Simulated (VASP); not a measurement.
# A VASP study of SrTiO3 (Tausonite) (PBEsol): structure first, properties next

Aim: relax SrTiO3 (Tausonite) with PBEsol, compute its properties on that cell and hold them against experiment. The steps: full relaxation (PBEsol), density, ELF and potential (PBEsol), bands along the symmetry lines (PBEsol), density of states (PBEsol), zone-centre phonons (PBEsol), volume scan with PBEsol, fit for PBEsol, elastic tensor by finite strains (PBEsol), response to an electric field (PBEsol), optical spectrum (PBEsol), core-level energies (PBEsol), band structure (PBEsol + SOC), band structure (HSE06) and band structure (TB-mBJ). Left out of this account: 1 further run (relaxation: it shows nothing beyond the runs told). The start is a cell from a database of measured crystal structures.

Calculated with VASP 6.6.1; PBEsol; plane waves and PAW (Sr_sv, Ti_sv, O), in the first sound run; inputs show where later runs differ.

The experiments to compare with:

“Unidirectional charge orders induced by oxygen vacancies on SrTiO3(001)” (2024, arxiv:2405.19788) quotes from earlier work for SrTiO3, cubic perovskite (pristine bulk, literature value, 300 K): lattice constant a (cubic lattice parameter of bulk) 3.905 Å [literature room-temperature bulk value quoted in the introduction].

“Resonant Ultrasound Spectroscopy for Irregularly-Shaped Samples and its Application to Uranium Ditelluride” (2023, arxiv:2303.03473) reports for SrTiO3, cubic perovskite, by resonant ultrasound spectroscopy (sample A, polished rectangular parallelepiped): elastic constant C11 (C11) 322 ± 2 GPa; elastic constant C12 (C12) 104 ± 2 GPa; elastic constant C44 (C44) 125 ± 2 GPa.

## 1. Set-up

Before any relaxation, the start is as follows. Symmetry: Pm-3m, No. 221, cubic system. The conventional cell has a = 3.905 Å, b = 3.905 Å, c = 3.905 Å, α = 90.00°, β = 90.00°, γ = 90.00°. Sr has 12 O at 2.76 Å nearest. Nearest to Ti lie 6 O at 1.95 Å. Nearest to O lie 2 Ti at 1.95 Å and 4 Sr at 2.76 Å. Farther neighbours and most contacts between anions are not listed.

## 2. Full relaxation (PBEsol)

The start need not lie at this functional's minimum. ISIF = 3 frees volume, shape and positions, and EDIFFG sets the threshold on forces and stress at which the search stops. PBEsol restores the gradient expansion of exchange and is tuned for the cells of solids.

Input file INCAR:

```
SYSTEM = SrTiO3
PREC = Accurate
ENCUT = 520
EDIFF = 1E-06
NELM = 100
ISMEAR = 0
SIGMA = 0.05
LREAL = .FALSE.
ALGO = Normal
GGA = PS
NBANDS = 26
LASPH = .TRUE.
LORBIT = 11
LWAVE = .FALSE.
LCHARG = .FALSE.
KPAR = 4
IBRION = 2
NSW = 60
ISIF = 3
EDIFFG = -0.01
```

Input file POSCAR:

```
SrTiO3
1.0
    3.9052800000      0.0000000000      0.0000000000
    0.0000000000      3.9052800000      0.0000000000
    0.0000000000      0.0000000000      3.9052800000
Sr Ti O
1 1 3
Direct
    0.5000000000      0.5000000000      0.5000000000
    0.0000000000      0.0000000000      0.0000000000
    0.5000000000      0.0000000000      0.0000000000
    0.0000000000      0.5000000000      0.0000000000
    0.0000000000      0.0000000000      0.5000000000
```

Input file KPOINTS:

```
Automatic mesh
0
Gamma
6 6 6
0 0 0
```

The projector-augmented-wave data sets are Sr_sv, Ti_sv and O (PBE family, release 64).

On the command line:

```sh
$ mpirun -np 4 vasp_std
```

Log:

```text
[banner, memory and clock lines left out]
running    4 mpi-ranks, on    1 nodes
 distrk:  each k-point on    1 cores,    4 groups
 distr:  one band on    1 cores,    1 groups

 POSCAR found type information on POSCAR SrTiO
 POSCAR found :  3 types and       5 ions
|                                                                             |
|               ----> ADVICE to this user running VASP <----                  |
|                                                                             |
|     You enforced a specific xc type in the INCAR file but a different       |
|     [... a line on the potential file left out ...]
|     I HOPE YOU KNOW WHAT YOU ARE DOING!                                     |
|                                                                             |

 LDA part: xc-table for (Slater+PW92), standard interpolation
 POSCAR, INCAR and KPOINTS ok, starting setup
 FFT: planning ... GRIDC
 FFT: planning ... GRID_SOFT
 FFT: planning ... GRID
 WAVECAR not read
 entering main loop
       N       E                     dE             d eps       ncg     rms          rms(c)
DAV:   1     0.422877281806E+03    0.42288E+03   -0.21119E+04  1040   0.166E+03
DAV:   2    -0.103532683798E+02   -0.43323E+03   -0.41883E+03  1234   0.448E+02
DAV:   3    -0.495704610178E+02   -0.39217E+02   -0.39060E+02  1208   0.137E+02
DAV:   4    -0.516017170953E+02   -0.20313E+01   -0.20280E+01  1758   0.279E+01
DAV:   5    -0.516566942571E+02   -0.54977E-01   -0.54949E-01  1420   0.357E+00    0.268E+01
DAV:   6    -0.420875565647E+02    0.95691E+01   -0.56105E+01  1534   0.681E+01    0.157E+01
DAV:   7    -0.420989095995E+02   -0.11353E-01   -0.76426E+00  1284   0.206E+01    0.110E+01
DAV:   8    -0.421239087294E+02   -0.24999E-01   -0.19752E+00  1280   0.145E+01    0.321E+00
DAV:   9    -0.420221418502E+02    0.10177E+00   -0.48652E-01  1320   0.706E+00    0.103E+00
DAV:  10    -0.420276185752E+02   -0.54767E-02   -0.15987E-01  1288   0.253E+00    0.101E+00
DAV:  11    -0.420146993036E+02    0.12919E-01   -0.48597E-02  1550   0.203E+00    0.186E-01
DAV:  12    -0.420145547277E+02    0.14458E-03   -0.31489E-03  1258   0.482E-01    0.847E-02
DAV:  13    -0.420145726940E+02   -0.17966E-04   -0.54786E-04  1764   0.191E-01    0.475E-02
DAV:  14    -0.420145723340E+02    0.36005E-06   -0.88331E-05  1328   0.121E-01    0.258E-02
DAV:  15    -0.420145678992E+02    0.44348E-05   -0.59797E-05  1408   0.689E-02    0.206E-02
DAV:  16    -0.420145664447E+02    0.14544E-05   -0.96137E-06  1202   0.389E-02    0.322E-03
DAV:  17    -0.420145664502E+02   -0.54733E-08   -0.46861E-07   852   0.700E-03
   1 F= -.42014566E+02 E0= -.42014566E+02  d E =-.420146E+02
 curvature:   0.00 expect dE= 0.000E+00 dE for cont linesearch  0.000E+00
 trial: gam= 0.00000 g(F)=  0.000E+00 g(S)=  0.689E-02 ort = 0.000E+00 (trialstep = 0.100E+01)
 search vector abs. value=  0.689E-02
 bond charge predicted
       N       E                     dE             d eps       ncg     rms          rms(c)
DAV:   1    -0.420680926244E+02   -0.53526E-01   -0.15066E+00  1218   0.123E+01    0.213E+00
DAV:   2    -0.420211476171E+02    0.46945E-01   -0.16520E-01  1226   0.383E+00    0.740E-01
DAV:   3    -0.420133522064E+02    0.77954E-02   -0.41859E-02  1302   0.137E+00    0.283E-01
DAV:   4    -0.420139484333E+02   -0.59623E-03   -0.98655E-03  1542   0.510E-01    0.257E-01
DAV:   5    -0.420140755385E+02   -0.12711E-03   -0.62274E-04  1374   0.188E-01    0.201E-01
DAV:   6    -0.420145511934E+02   -0.47565E-03   -0.81138E-04  1360   0.160E-01    0.760E-02
DAV:   7    -0.420146481546E+02   -0.96961E-04   -0.42930E-04  1554   0.124E-01    0.203E-02
DAV:   8    -0.420146574598E+02   -0.93052E-05   -0.41058E-05  1462   0.377E-02    0.512E-03
DAV:   9    -0.420146581075E+02   -0.64771E-06   -0.45781E-06  1246   0.104E-02
   2 F= -.42014658E+02 E0= -.42014658E+02  d E =-.916573E-04
 trial-energy change:   -0.000092  1 .order   -0.000048   -0.006885    0.006789
 step:   0.5083(harm=  0.5035)  dis= 0.00000  next Energy=   -42.016322 (dE=-0.176E-02)
 bond charge predicted
       N       E                     dE             d eps       ncg     rms          rms(c)
DAV:   1    -0.420291884827E+02   -0.14531E-01   -0.36369E-01  1224   0.608E+00    0.105E+00
DAV:   2    -0.420179300758E+02    0.11258E-01   -0.40081E-02  1216   0.196E+00    0.364E-01
DAV:   3    -0.420160821125E+02    0.18480E-02   -0.10496E-02  1164   0.635E-01    0.161E-01
DAV:   4    -0.420161562289E+02   -0.74116E-04   -0.23501E-03  1488   0.243E-01    0.143E-01
DAV:   5    -0.420162169796E+02   -0.60751E-04   -0.20879E-04  1660   0.141E-01    0.109E-01
DAV:   6    -0.420163067018E+02   -0.89722E-04   -0.17175E-04  1372   0.732E-02    0.382E-02
DAV:   7    -0.420163267175E+02   -0.20016E-04   -0.78675E-05  1740   0.418E-02    0.126E-02
DAV:   8    -0.420163280087E+02   -0.12912E-05   -0.37308E-06  1152   0.148E-02    0.285E-03
DAV:   9    -0.420163277772E+02    0.23144E-06   -0.17216E-06  1078   0.736E-03
   3 F= -.42016328E+02 E0= -.42016328E+02  d E =-.176133E-02
 curvature:  -0.25 expect dE=-0.201E-08 dE for cont linesearch -0.201E-08
 trial: gam=-0.00108 g(F)=  0.127E-65 g(S)=  0.800E-08 ort = 0.742E-05 (trialstep = 0.902E+00)
 search vector abs. value=  0.100E-09
 reached required accuracy - stopping structural energy minimisation
```

Run time: 40 s. Hardware: 4 MPI ranks of AMD EPYC 7R43, shared host; peak memory 0.68 GiB.

The logs omit lines about the potential files and the build; timing stands in the text.

OUTCAR, selected parts (step 2):

```text
ion  position               nearest neighbor table
   1  0.500  0.500  0.500-   3 2.76   4 2.76   5 2.76   3 2.76   4 2.76   3 2.76   5 2.76   3 2.76
                             4 2.76   5 2.76   4 2.76   5 2.76   2 3.38   2 3.38   2 3.38   2 3.38
   2  0.000  0.000  0.000-   3 1.95   4 1.95   5 1.95   5 1.95   4 1.95   3 1.95   1 3.38   1 3.38
                             1 3.38   1 3.38   1 3.38   1 3.38   1 3.38   1 3.38
   3  0.500  0.000  0.000-   2 1.95   2 1.95   1 2.76   1 2.76   1 2.76   1 2.76
   4  0.000  0.500  0.000-   2 1.95   2 1.95   1 2.76   1 2.76   1 2.76   1 2.76
   5  0.000  0.000  0.500-   2 1.95   2 1.95   1 2.76   1 2.76   1 2.76   1 2.76

  LATTYP: Found a simple cubic cell.
 ALAT       =     3.9052800000

 Subroutine GETGRP returns: Found 48 space group operations
 (whereof 48 operations were pure point group operations)

The static configuration has the point symmetry O_h .

 Found     20 irreducible k-points:

   k-points           NKPTS =     20   k-points in BZ     NKDIM =     20   number of bands    NBANDS=     26

   dimension x,y,z NGX =    30 NGY =   30 NGZ =   30
   dimension x,y,z NGXF=    60 NGYF=   60 NGZF=   60

   ENCUT  =  520.0 eV  38.22 Ry    6.18 a.u.   7.26  7.26  7.26*2*pi/ulx,y,z

   NELECT =      40.0000    total number of electrons

 k-points in reciprocal lattice and weights: Automatic mesh
   0.00000000  0.00000000  0.00000000       0.005
   0.16666667  0.00000000  0.00000000       0.028
   0.33333333  0.00000000  0.00000000       0.028
   0.50000000  0.00000000  0.00000000       0.014
   0.16666667  0.16666667  0.00000000       0.056
   0.33333333  0.16666667  0.00000000       0.111
   0.50000000  0.16666667  0.00000000       0.056
   0.33333333  0.33333333  0.00000000       0.056
   0.50000000  0.33333333  0.00000000       0.056
[...]
0.50000000  0.50000000  0.33333333       0.028
   0.50000000  0.50000000  0.50000000       0.005

 average (electrostatic) potential at core
       1 -34.2432       2 -76.1776       3 -69.4542       4 -69.4542       5 -69.4542

 E-fermi :   4.4681

 k-point     1 :       0.0000    0.0000    0.0000
  band No.  band energies     occupation
    ...
     16       2.8844      2.00000
     17       2.8844      2.00000
     18       3.7284      2.00000
     19       3.7284      2.00000
     20       3.7284      2.00000
     21       5.8954      0.00000
     22       5.8954      0.00000
     23       5.8954      0.00000
     24       8.4654      0.00000
     25       8.4654      0.00000
    ...

 k-point     2 :       0.1667    0.0000    0.0000
  band No.  band energies     occupation
    ...
     16       2.5316      2.00000
     17       2.6400      2.00000
     18       2.9546      2.00000
     19       3.5755      2.00000
     20       3.5755      2.00000
     21       5.9389      0.00000
     22       6.4935      0.00000
     23       6.4935      0.00000
     24       8.4738      0.00000
     25       9.2110      0.00000
    ...

 k-point     3 :       0.3333    0.0000    0.0000
  band No.  band energies     occupation
    ...
     16       1.9440      2.00000
     17       1.9440      2.00000
     18       2.2168      2.00000
     19       3.4067      2.00000
     20       3.4067      2.00000
     21       6.0294      0.00000
     22       7.4587      0.00000
     23       7.4587      0.00000
     24       8.4823      0.00000
     25      10.2593      0.00000
    ...

  Total       -0.0005257     -0.0005257     -0.0005257      0.0000000      0.0000000     -0.0000000
  in kB       -0.0142435     -0.0142435     -0.0142435      0.0000000      0.0000000     -0.0000000
  external PRESSURE =      -0.0142435 kB  Pullay stress =       0.0000000 kB

  energy-cutoff  :      520.00
  volume of cell :       59.13
      direct lattice vectors                 reciprocal lattice vectors
     3.895938983  0.000000000 -0.000000000     0.256677531  0.000000000 -0.000000000
    -0.000000000  3.895938983 -0.000000000    -0.000000000  0.256677531 -0.000000000
     0.000000000  0.000000000  3.895938983     0.000000000  0.000000000  0.256677531

 POSITION                                       TOTAL-FORCE (eV/Angst)
 -----------------------------------------------------------------------------------
      1.94797      1.94797      1.94797         0.000000      0.000000      0.000000
      0.00000      0.00000      0.00000        -0.000000     -0.000000      0.000000
      1.94797      0.00000     -0.00000        -0.000000     -0.000000      0.000000
     -0.00000      1.94797     -0.00000        -0.000000     -0.000000      0.000000
      0.00000      0.00000      1.94797        -0.000000      0.000000      0.000000
 -----------------------------------------------------------------------------------
    total drift:                                0.000000     -0.000000      0.000000

  FREE ENERGIE OF THE ION-ELECTRON SYSTEM (eV)
  ---------------------------------------------------
  free  energy   TOTEN  =       -42.0163277772 eV

  energy  without entropy=      -42.0163277772  energy(sigma->0) =      -42.01632778

 reached required accuracy - stopping structural energy minimisation

 total charge
# of ion       s       p       d       tot
------------------------------------------
    1        1.997   5.762   0.208   7.967
    2        2.236   6.332   1.782  10.350
    3        1.560   3.475   0.000   5.035
    4        1.560   3.475   0.000   5.035
    5        1.560   3.475   0.000   5.035
--------------------------------------------------
tot          8.912  22.519   1.990  33.421

[... 3 further parts left out ...]
```

The gap is read on the k-mesh alone, so it is an upper bound where the band edges lie off the mesh. The PAW data sets were made with PBE, which is usual practice but a small mismatch for other functionals. The run keeps the 48 symmetry operations of its start, so it cannot find a distortion of lower symmetry.

Step by step:

```tsv
step	energy less that of the first step (eV)	largest force (eV/Å)	pressure (GPa)	volume (Å³)
1	0.0000	0.0000	-1.31	59.56
2	-0.0001	0.0000	1.31	58.72
3	-0.0018	0.0000	0.00	59.13
```

```tsv
conventional cell, symmetrised	before	after	change
a (Å)	3.905	3.896	-0.2 %
b (Å)	3.905	3.896	-0.2 %
c (Å)	3.905	3.896	-0.2 %
volume (Å³/atom)	11.91	11.83	-0.7 %
```

The relaxed structure:

```xyz
5
Lattice="3.8959 0.0000 0.0000 0.0000 3.8959 0.0000 0.0000 0.0000 3.8959" Properties=species:S:1:pos:R:3 pbc="T T T"
Sr    1.9480    1.9480    1.9480
Ti    0.0000    0.0000    0.0000
O     1.9480    0.0000    0.0000
O     0.0000    1.9480    0.0000
O     0.0000    0.0000    1.9480
```

This step gave:

* electrons: 40
* bands: 26
* irreducible k-points: 20
* symmetry operations: 48
* free energy (TOTEN): -42.02 eV
* Fermi energy: 4.468 eV
* pressure: -0.001424 GPa
* metallic: no
* valence top at k: 0.5, 0.5, 0.5
* conduction bottom at k: 0, 0, 0
* least direct gap at k: 0, 0, 0
* SCF cycles over all ionic steps: 35
* gap on the k-mesh: 1.812 eV
* least direct gap on the k-mesh: 2.167 eV

It ends with forces that vanish by symmetry and a pressure of 0.00 GPa. The volume lies -0.7 % from that of the database's start, which holds the thermal and zero-point expansion of its experiment.

(Continued in part 2 of 10.)

[Lines on the potential files, build, host, timing and source positions are cut from VASP's logs without a mark.]

[Logs are printed without paths, hosts, clocks, repeated set-up lines and the standing remarks that a program may print on its own settings, such as how far it seeks lower states.]

[Hosts, paths, dates, database ids (printed as entryN), source tags and the programs' standing remarks are cut or masked in the printed files.]

[A measured line is paired with the nearest computed mode of its activity, which favours agreement.]

[In band tables of VASP the shares of atoms and orbitals are scaled to a sum of 1 inside the atoms' spheres.]
